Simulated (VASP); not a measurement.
# BaHg (Pm-3m) in VASP: notebook

BaHg is run at these levels: BLYP+D3(BJ), PBEsol+D3(BJ), LDA; tasks: single point, relaxation of cell and atoms.

Everything below comes from runs of VASP 6.6.1. Logs are shortened: lines on timing, memory, paths and dates and some standing lists are left out, and cuts for length are marked.

**1. The cell of the first run**

The structure is cubic, space group Pm-3m (No. 221). The conventional cell has a = 4.137 Å, b = 4.137 Å, c = 4.137 Å, α = 90.00°, β = 90.00°, γ = 90.00°. Within 4.7 Å of Ba (site symmetry m-3m) lie 8 Hg at 3.58 Å and 6 Ba at 4.14 Å. Hg (site symmetry m-3m) has 8 Ba at 3.58 Å and 6 Hg at 4.14 Å within 4.7 Å.

**2. Single point, BLYP+D3(BJ)**

The input, INCAR:

```
PREC = Accurate
ENCUT = 520
EDIFF = 1E-6
ISMEAR = 1
SIGMA = 0.1
LREAL = F
LASPH = T
NELM = 100
ALGO = Normal
ISIF = 2
LWAVE = F
LCHARG = F
GGA = B5
ALDAX = 1.0
AGGAX = 1.0
AGGAC = 1.0
ALDAC = 0.0
IVDW = 12
VDW_S6 = 1.0
VDW_S8 = 2.6996
VDW_A1 = 0.4298
VDW_A2 = 4.2359
NBANDS = 18
```

The input, KPOINTS:

```
regular mesh
0
Gamma
  6 6 6
```

The input, POSCAR:

```
BaHg
1.0
    4.1373671449      0.0000000000      0.0000000000
    0.0000000000      4.1373671449      0.0000000000
    0.0000000000      0.0000000000      4.1373671449
Ba Hg
1 1
Direct
    0.0000000000      0.0000000000      0.0000000000
    0.5000000000      0.5000000000      0.5000000000
```

Potentials or basis: VASP PAW PBE potentials, release 64 (Ba_sv, Hg).

The run is started by

```bash
cat potpaw_PBE.64/Ba_sv/POTCAR potpaw_PBE.64/Hg/POTCAR > POTCAR
mpirun -np 1 vasp_std > vasp.out
```

OUTCAR:

```text
PREC = Accurate
   ENCUT = 520
   EDIFF = 1E-6
   ISMEAR = 1
   LREAL = F
   LASPH = T
   NELM = 100
   ISIF = 2
   GGA = B5
   IVDW = 12
 IVDW          = 12

 ion  position               nearest neighbor table
   1  0.000  0.000  0.000-   2 3.58   2 3.58   2 3.58   2 3.58   2 3.58   2 3.58   2 3.58   2 3.58

   2  0.500  0.500  0.500-   1 3.58   1 3.58   1 3.58   1 3.58   1 3.58   1 3.58   1 3.58   1 3.58

  LATTYP: Found a simple cubic cell.
 ALAT       =     4.1373671449

  Lattice vectors:

 A1 = (   4.1373671449,   0.0000000000,   0.0000000000)
 A2 = (   0.0000000000,   4.1373671449,   0.0000000000)
 A3 = (   0.0000000000,   0.0000000000,   4.1373671449)

Analysis of symmetry for initial positions (statically):
=====================================================================
 Subroutine PRICEL returns:
 Original cell was already a primitive cell.

 Routine SETGRP: Setting up the symmetry group for a
 simple cubic supercell.

 Subroutine GETGRP returns: Found 48 space group operations
 (whereof 48 operations were pure point group operations)
 out of a pool of 48 trial point group operations.

The static configuration has the point symmetry O_h .

Analysis of symmetry for dynamics (positions and initial velocities):
=====================================================================
 Subroutine PRICEL returns:
 Original cell was already a primitive cell.

 Routine SETGRP: Setting up the symmetry group for a
 simple cubic supercell.

 Subroutine GETGRP returns: Found 48 space group operations
 (whereof 48 operations were pure point group operations)
 out of a pool of 48 trial point group operations.

The dynamic configuration has the point symmetry O_h .

 Subroutine INISYM returns: Found 48 space group operations
 (whereof 48 operations are pure point group operations),
 and found     1 'primitive' translations

----------------------------------------------------------------------------------------

                                     Primitive cell

  volume of cell :      70.8227

  direct lattice vectors                    reciprocal lattice vectors
     4.137367145  0.000000000  0.000000000     0.241699604  0.000000000  0.000000000
     0.000000000  4.137367145  0.000000000     0.000000000  0.241699604  0.000000000
     0.000000000  0.000000000  4.137367145     0.000000000  0.000000000  0.241699604

  length of vectors
     4.137367145  4.137367145  4.137367145     0.241699604  0.241699604  0.241699604

  position of ions in fractional coordinates (direct lattice)
     0.000000000  0.000000000  0.000000000
     0.500000000  0.500000000  0.500000000

  ion indices of the primitive-cell ions
   primitive index   ion index
                 1           1
                 2           2

----------------------------------------------------------------------------------------

 KPOINTS: regular mesh

Automatic generation of k-mesh.
 Grid dimensions read from file:
 generate k-points for:    6    6    6

 Generating k-lattice:

  Cartesian coordinates                     Fractional coordinates (reciprocal lattice)
     0.040283267  0.000000000  0.000000000     0.166666667  0.000000000  0.000000000
     0.000000000  0.040283267  0.000000000     0.000000000  0.166666667  0.000000000
     0.000000000  0.000000000  0.040283267     0.000000000  0.000000000  0.166666667

  Length of vectors
     0.040283267  0.040283267  0.040283267

  Shift w.r.t. Gamma in fractional coordinates (k-lattice)
     0.000000000  0.000000000  0.000000000

 Subroutine IBZKPT returns following result:
 ===========================================

 Found     20 irreducible k-points:

 Following reciprocal coordinates:
            Coordinates               Weight
  0.000000  0.000000  0.000000      1.000000
  0.166667  0.000000  0.000000      6.000000
  0.333333  0.000000  0.000000      6.000000
  0.500000  0.000000  0.000000      3.000000
  0.166667  0.166667  0.000000     12.000000
  0.333333  0.166667  0.000000     24.000000
[... 12 lines left out ...]
  0.500000  0.500000  0.333333      6.000000
  0.500000  0.500000  0.500000      1.000000
   k-points           NKPTS =     20   k-points in BZ     NKDIM =     20   number of bands    NBANDS=     18
   number of dos      NEDOS =    301   number of ions     NIONS =      2
   total plane-waves  NPLWV =  32768
   dimension x,y,z NGX =    32 NGY =   32 NGZ =   32
   dimension x,y,z NGXF=    64 NGYF=   64 NGZF=   64
   ions per type =               1   1
   NGX,Y,Z   is equivalent  to a cutoff of  12.86, 12.86, 12.86 a.u.
   NGXF,Y,Z  is equivalent  to a cutoff of  25.72, 25.72, 25.72 a.u.
 SYSTEM =  unknown system
   PREC   = accura    normal or accurate (medium, high low for compatibility)
   ISTART =      0    job   : 0-new  1-cont  2-samecut
   ICHARG =      2    charge: 1-file 2-atom 10-const
   ISPIN  =      1    spin polarized calculation?
   LNONCOLLINEAR =      F non collinear calculations
   LSORBIT =      F    spin-orbit coupling
   LASPH  =      T    aspherical Exc in radial PAW
   ENCUT  =  520.0 eV  38.22 Ry    6.18 a.u.   7.69  7.69  7.69*2*pi/ulx,y,z
   NELM   =    100;   NELMIN=  2; NELMDL= -5     # of ELM steps
   EDIFF  = 0.1E-05   stopping-criterion for ELM
   LREAL  =      F    real-space projection
   EDIFFG = 0.1E-04   stopping-criterion for IOM
   NSW    =      0    number of steps for IOM
   IBRION =     -1    ionic relax: 0-MD 1-quasi-New 2-CG
   NFREE  =      0    steps in history (QN), initial steepest desc. (CG)
   ISIF   =      2    stress and relaxation
   ISYM   =      2    0-nonsym 1-usesym 2-fastsym
   POTIM  = 0.5000    time-step for ionic-motion
   TEBEG  =    0.0;   TEEND  =   0.0 temperature during run
   PSTRESS=    0.0 pullay stress
   NELECT =      22.0000    total number of electrons
   NUPDOWN=      -1.0000    fix difference up-down
   EMIN   =  10.00;   EMAX   =-10.00  energy-range for DOS
   EFERMI =   0.00;   METHOD = LEGACY
   ISMEAR =     1;   SIGMA  =   0.10  broadening in eV -4-tet -1-fermi 0-gaus
   EFERMI_NEDOS =   21; number of points for ismear=-14 and -15
   IALGO  =     38    algorithm
   IMIX   =      4    mixing-type and parameters
     AMIX     =   0.40;   BMIX     =  1.00
     AMIX_MAG =   1.60;   BMIX_MAG =  1.00
  volume/ion in A,a.u.               =      35.41       238.97
  Fermi-wavevector in a.u.,A,eV,Ry     =   1.108728  2.095192 16.725338  1.229278
  Thomas-Fermi vector in A             =   2.245259
   LORBIT       =      0    0 simple, 1 ext, 2 COOP (PROOUT), +10 PAW based schemes
   GGA     = B5    functional components
   LHFCALC =     F    Hartree Fock is set to
   AEXX    =    0.0000 exact exchange contribution
   IVDW    =    12    specifies the selected vdW correction
   LEPSILON=     F    determine dielectric tensor
   LRPA    =     F    only Hartree local field effects (RPA)
 non-spin polarized calculation
 Methfessel and Paxton  Order N= 1 SIGMA  =   0.10
  energy-cutoff  :      520.00
  volume of cell :       70.82
 maximum number of plane-waves:      1935
 NGX is ok and might be reduce to    32
   NGX = 15   NGY = 15   NGZ = 15

 number of electron      21.9999997 magnetization

 Free energy of the ion-electron system (eV)
  ---------------------------------------------------
  ext. energy  EPLUGINS =         0.00000000
  ---------------------------------------------------
  free energy    TOTEN  =        -2.08128898 eV

  energy without entropy =       -2.08069783  energy(sigma->0) =       -2.08109193

 E-fermi :   3.3220     XC(G=0):  -8.6543

 val. band max:        3.3110302739   @ k =   0.5000   0.5000   0.3333
 cond. band min:       3.3303020973   @ k =   0.5000   0.5000   0.1667
 fundamental gap:      0.0192718234
 Fermi energy:         3.3219962243

 k-point     1 :       0.0000    0.0000    0.0000
  band No.  band energies     occupation
      1     -25.2540      2.00000
      2     -10.3029      2.00000
      3     -10.3029      2.00000
      4     -10.3029      2.00000
      5      -4.0366      2.00000
      6      -4.0366      2.00000
[... 10 lines left out ...]
     17       8.0442      0.00000
     18       8.0442      0.00000

 k-point     2 :       0.1667    0.0000    0.0000
  band No.  band energies     occupation
      1     -25.2447      2.00000
      2     -10.4586      2.00000
      3     -10.2944      2.00000
      4     -10.2944      2.00000
      5      -4.0234      2.00000
      6      -3.9646      2.00000
[... 10 lines left out ...]
     17       9.3169      0.00000
     18       9.3169      0.00000

 k-point     3 :       0.3333    0.0000    0.0000
  band No.  band energies     occupation
      1     -25.2259      2.00000
      2     -10.7467      2.00000
      3     -10.2772      2.00000
      4     -10.2772      2.00000
      5      -3.9969      2.00000
      6      -3.8244      2.00000
[... 10 lines left out ...]
     17      10.9094      0.00000
     18      10.9428      0.00000

 k-point     4 :       0.5000    0.0000    0.0000
  band No.  band energies     occupation
      1     -25.2164      2.00000
      2     -10.8809      2.00000
      3     -10.2686      2.00000
      4     -10.2686      2.00000
      5      -3.9835      2.00000
      6      -3.8003      2.00000
[... 291 lines left out ...]
      4     -10.5905      2.00000
      5      -3.9132      2.00000
      6      -3.8573      2.00000
[... 10 lines left out ...]
     17       9.7537      0.00000
     18      11.8961      0.00000

 k-point    19 :       0.5000    0.5000    0.3333
  band No.  band energies     occupation
      1     -25.1560      2.00000
      2     -10.7090      2.00000
      3     -10.7090      2.00000
      4     -10.5802      2.00000
      5      -3.8561      2.00000
      6      -3.8417      2.00000
[... 10 lines left out ...]
     17       9.3944      0.00000
     18      10.8879      0.00000

 k-point    20 :       0.5000    0.5000    0.5000
  band No.  band energies     occupation
      1     -25.1473      2.00000
      2     -10.6976      2.00000
      3     -10.6976      2.00000
      4     -10.6976      2.00000
      5      -3.8146      2.00000
      6      -3.8146      2.00000
[... 10 lines left out ...]
     17       9.6958      0.00000
     18       9.6958      0.00000

------------------------ aborting loop because EDIFF is reached ----------------------------------------

 Edisp (eV)   -1.59668

 E8    (eV) :    -1.2688

  FORCE on cell =-STRESS in cart. coord.  units (eV):
  Direction    XX          YY          ZZ          XY          YZ          ZX
  --------------------------------------------------------------------------------------
  -------------------------------------------------------------------------------------
  Total       0.19415     0.19415     0.19415     0.00000     0.00000    -0.00000
  in kB       4.39213     4.39213     4.39213     0.00000     0.00000    -0.00000
  external pressure =        4.39 kB  Pullay stress =        0.00 kB

 VOLUME and BASIS-vectors are now :
 -----------------------------------------------------------------------------
  energy-cutoff  :      520.00
  volume of cell :       70.82
      direct lattice vectors                 reciprocal lattice vectors
     4.137367145  0.000000000  0.000000000     0.241699604  0.000000000  0.000000000
     0.000000000  4.137367145  0.000000000     0.000000000  0.241699604  0.000000000
     0.000000000  0.000000000  4.137367145     0.000000000  0.000000000  0.241699604

 POSITION                                       TOTAL-FORCE (eV/Angst)
 -----------------------------------------------------------------------------------
      0.00000      0.00000      0.00000         0.000000      0.000000      0.000000
      2.06868      2.06868      2.06868         0.000000      0.000000      0.000000
 -----------------------------------------------------------------------------------
    total drift:                                0.000000      0.000000     -0.000000

  FREE ENERGIE OF THE ION-ELECTRON SYSTEM (eV)
  ---------------------------------------------------
  free  energy   TOTEN  =        -3.6779642457 eV

  energy  without entropy=       -3.6773730975  energy(sigma->0) =       -3.67776720
```

It used 77 s of CPU time on 1 thread of AMD EPYC 7R13 Processor (Zen 3) (shared host).

What came out:

| Item | Value |
| --- | --- |
| Free energy | -3.6780 eV |
| Pressure | 0.4 GPa |
| Band gap on the k mesh | zero (band 11 reaches 4.22 eV, above the bottom of band 12 at 2.05 eV) |
| Dispersion energy per atom | -0.798 eV |

Caveat: the PAW data sets were made with another functional, which shifts forces and pressure a little; spin-orbit coupling is left out, which moves the levels of the heavy elements; pairwise dispersion overbinds metals, which lowers pressure and volume.

**3. Relaxation of cell and atoms, PBEsol+D3(BJ)**

This run uses another cell than the first one, of 36.48 Å³/atom, 1.030 times its volume.

The input, INCAR:

```
SYSTEM = BaHg
PREC = Accurate ; ENCUT = 600
EDIFF = 1E-7 ; ISMEAR = 1
SIGMA = 0.1 ; LREAL = .False.
LASPH = .True. ; NELM = 80
ALGO = Normal ; ISIF = 3
LWAVE = .False. ; LCHARG = .False.
GGA = PS ; IVDW = 12
IBRION = 2 ; NSW = 80
EDIFFG = -0.01
```

The input, KPOINTS:

```
regular mesh
0
Gamma
  6 6 6
  0 0 0
```

The input, POSCAR:

```
BaHg
1.0
    4.1787600000      0.0000000000      0.0000000000
    0.0000000000      4.1787600000      0.0000000000
    0.0000000000      0.0000000000      4.1787600000
Ba Hg
1 1
Direct
    0.0000000000      0.0000000000      0.0000000000
    0.5000000000      0.5000000000      0.5000000000
```

Potentials or basis: VASP PAW PBE potentials, release 64 (Ba_sv, Hg).

The run is started by

```bash
cat potpaw_PBE.64/Ba_sv/POTCAR potpaw_PBE.64/Hg/POTCAR > POTCAR
mpirun -np 1 vasp_std > vasp.out
```

OUTCAR:

```text
SYSTEM = BaHg
   PREC = Accurate
   ENCUT = 600
   EDIFF = 1E-7
   ISMEAR = 1
   LREAL = .False.
   LASPH = .True.
   NELM = 80
   ISIF = 3
   GGA = PS
   IVDW = 12
   IBRION = 2
   NSW = 80
   EDIFFG = -0.01
 IVDW          = 12

 ion  position               nearest neighbor table
   1  0.000  0.000  0.000-   2 3.62   2 3.62   2 3.62   2 3.62   2 3.62   2 3.62   2 3.62   2 3.62

   2  0.500  0.500  0.500-   1 3.62   1 3.62   1 3.62   1 3.62   1 3.62   1 3.62   1 3.62   1 3.62

  LATTYP: Found a simple cubic cell.
 ALAT       =     4.1787600000

  Lattice vectors:

 A1 = (   4.1787600000,   0.0000000000,   0.0000000000)
 A2 = (   0.0000000000,   4.1787600000,   0.0000000000)
 A3 = (   0.0000000000,   0.0000000000,   4.1787600000)

Analysis of symmetry for initial positions (statically):
=====================================================================
[... 171 lines left out ...]
------------------------ aborting loop because EDIFF is reached ----------------------------------------

 Edisp (eV)   -0.69915

 E8    (eV) :    -0.5193
[... 71 lines left out ...]
--------------------------------------- Ionic step        3  -------------------------------------------

 number of electron      21.9999998 magnetization

 Free energy of the ion-electron system (eV)
  ---------------------------------------------------
  ext. energy  EPLUGINS =         0.00000000
  ---------------------------------------------------
  free energy    TOTEN  =        -3.82184410 eV

  energy without entropy =       -3.82082463  energy(sigma->0) =       -3.82150428

 E-fermi :   2.9964     XC(G=0):  -9.6825

 val. band max:        2.9864191955   @ k =   0.5000   0.5000   0.1667
 cond. band min:       3.0296115731   @ k =   0.5000   0.5000   0.3333
 fundamental gap:      0.0431923776
 Fermi energy:         2.9963732165

 k-point     1 :       0.0000    0.0000    0.0000
  band No.  band energies     occupation
      1     -25.2470      2.00000
      2     -10.2093      2.00000
      3     -10.2093      2.00000
      4     -10.2093      2.00000
      5      -4.4027      2.00000
      6      -4.4027      2.00000
      7      -4.1054      2.00000
      8      -4.1054      2.00000
      9      -4.1054      2.00000
     10      -3.4551      2.00000
     11       3.7928     -0.00000
     12       3.7928     -0.00000
     13       7.2698      0.00000
     14       7.2698      0.00000
[... 374 lines left out ...]
  FREE ENERGIE OF THE ION-ELECTRON SYSTEM (eV)
  ---------------------------------------------------
  free  energy   TOTEN  =        -4.6026947211 eV

  energy  without entropy=       -4.6016752533  energy(sigma->0) =       -4.60235490

 reached required accuracy - stopping structural energy minimisation
```

OSZICAR:

```text
N       E                     dE             d eps       ncg     rms          rms(c)
DAV:   1     0.165318987450E+03    0.16532E+03   -0.11260E+04   600   0.147E+03
DAV:   2     0.298108139243E+01   -0.16234E+03   -0.15792E+03   816   0.303E+02
DAV:   3    -0.398907705655E+01   -0.69702E+01   -0.68855E+01   784   0.644E+01
[... 28 lines left out ...]
DAV:   5    -0.382183965842E+01   -0.35068E-04   -0.15508E-04   719   0.923E-02    0.365E-02
DAV:   6    -0.382184473683E+01   -0.50784E-05   -0.15206E-05   705   0.393E-02    0.485E-03
DAV:   7    -0.382184383572E+01    0.90112E-06   -0.19167E-06   698   0.105E-02    0.218E-03
DAV:   8    -0.382184404269E+01   -0.20697E-06   -0.85106E-08   349   0.289E-03    0.405E-04
DAV:   9    -0.382184409956E+01   -0.56871E-07   -0.13300E-08   300   0.997E-04
   3 F= -.46026947E+01 E0= -.46023549E+01  d E =-.691531E-01
```

CONTCAR:

```text
BaHg
   1.00000000000000
     4.0365640461821863    0.0000000000000000    0.0000000000000000
     0.0000000000000000    4.0365640461821863    0.0000000000000000
     0.0000000000000000    0.0000000000000000    4.0365640461821863
  Ba              Hg
     1     1
Direct
     0.0000000000000000    0.0000000000000000    0.0000000000000000
     0.5000000000000000    0.5000000000000000    0.5000000000000000

  0.00000000E+00  0.00000000E+00  0.00000000E+00
  0.00000000E+00  0.00000000E+00  0.00000000E+00
```

It used 220 s of CPU time on 1 thread of AMD EPYC 7R13 Processor (Zen 3), on a shared host.

What came out:

```
Free energy                            : -4.6027 eV
Relaxed volume                         : 32.89 Å³/atom
Relaxed cell                           : a = 4.037 Å, b = 4.037 Å, c = 4.037 Å, α = 90.00°, β = 90.00°, γ = 90.00°
Space group after relaxing (to 0.05 Å) : Pm-3m (No. 221)
Energy gained by relaxing              : 34.6 meV/atom
Ionic steps                            : 3
Pressure after relaxing                : 0.0 GPa
Band gap on the k mesh                 : zero (band 11 reaches 3.90 eV, above the bottom of band 12 at 1.53 eV)
Dispersion energy per atom             : -0.390 eV
```

The path:
| step | energy change (eV) | largest force (eV/Å) | pressure (GPa) | volume (Å³) |
| --- | --- | --- | --- | --- |
| 1 | 0.0000 | 0.0000 | -2.78 | 72.97 |
| 2 | -0.0683 | 0.0000 | -0.37 | 66.49 |
| 3 | -0.0692 | 0.0000 | -0.01 | 65.77 |

Final structure:
```
Ba Hg
1.0
     4.03656    0.00000    0.00000
     0.00000    4.03656    0.00000
     0.00000    0.00000    4.03656
Ba Hg
1 1
Direct
  0.00000 0.00000 0.00000
  0.50000 0.50000 0.50000
```

Levels at points of the mesh, in eV from the Fermi level:
```csv
k point,band 7,band 8,band 9,band 10,band 11,band 12,band 13,band 14,band 15
"(0.00, 0.00, 0.00)",-7.10,-7.10,-7.10,-6.45,0.80,0.80,4.27,4.27,4.27
"(0.50, 0.00, 0.00)",-7.08,-7.07,-7.04,-4.21,-2.12,0.89,1.60,1.60,5.15
"(0.50, 0.50, 0.00)",-7.23,-7.23,-6.87,-4.63,0.79,0.79,1.32,3.71,3.71
"(0.50, 0.50, 0.50)",-7.08,-6.86,-6.86,-2.91,-1.47,-1.47,-1.47,6.64,6.64
```

Caveat: the PAW data sets were made with another functional, which shifts forces and pressure a little; spin-orbit coupling is left out, which moves the levels of the heavy elements; pairwise dispersion overbinds metals, which lowers pressure and volume.

[end of part 1 of 2]
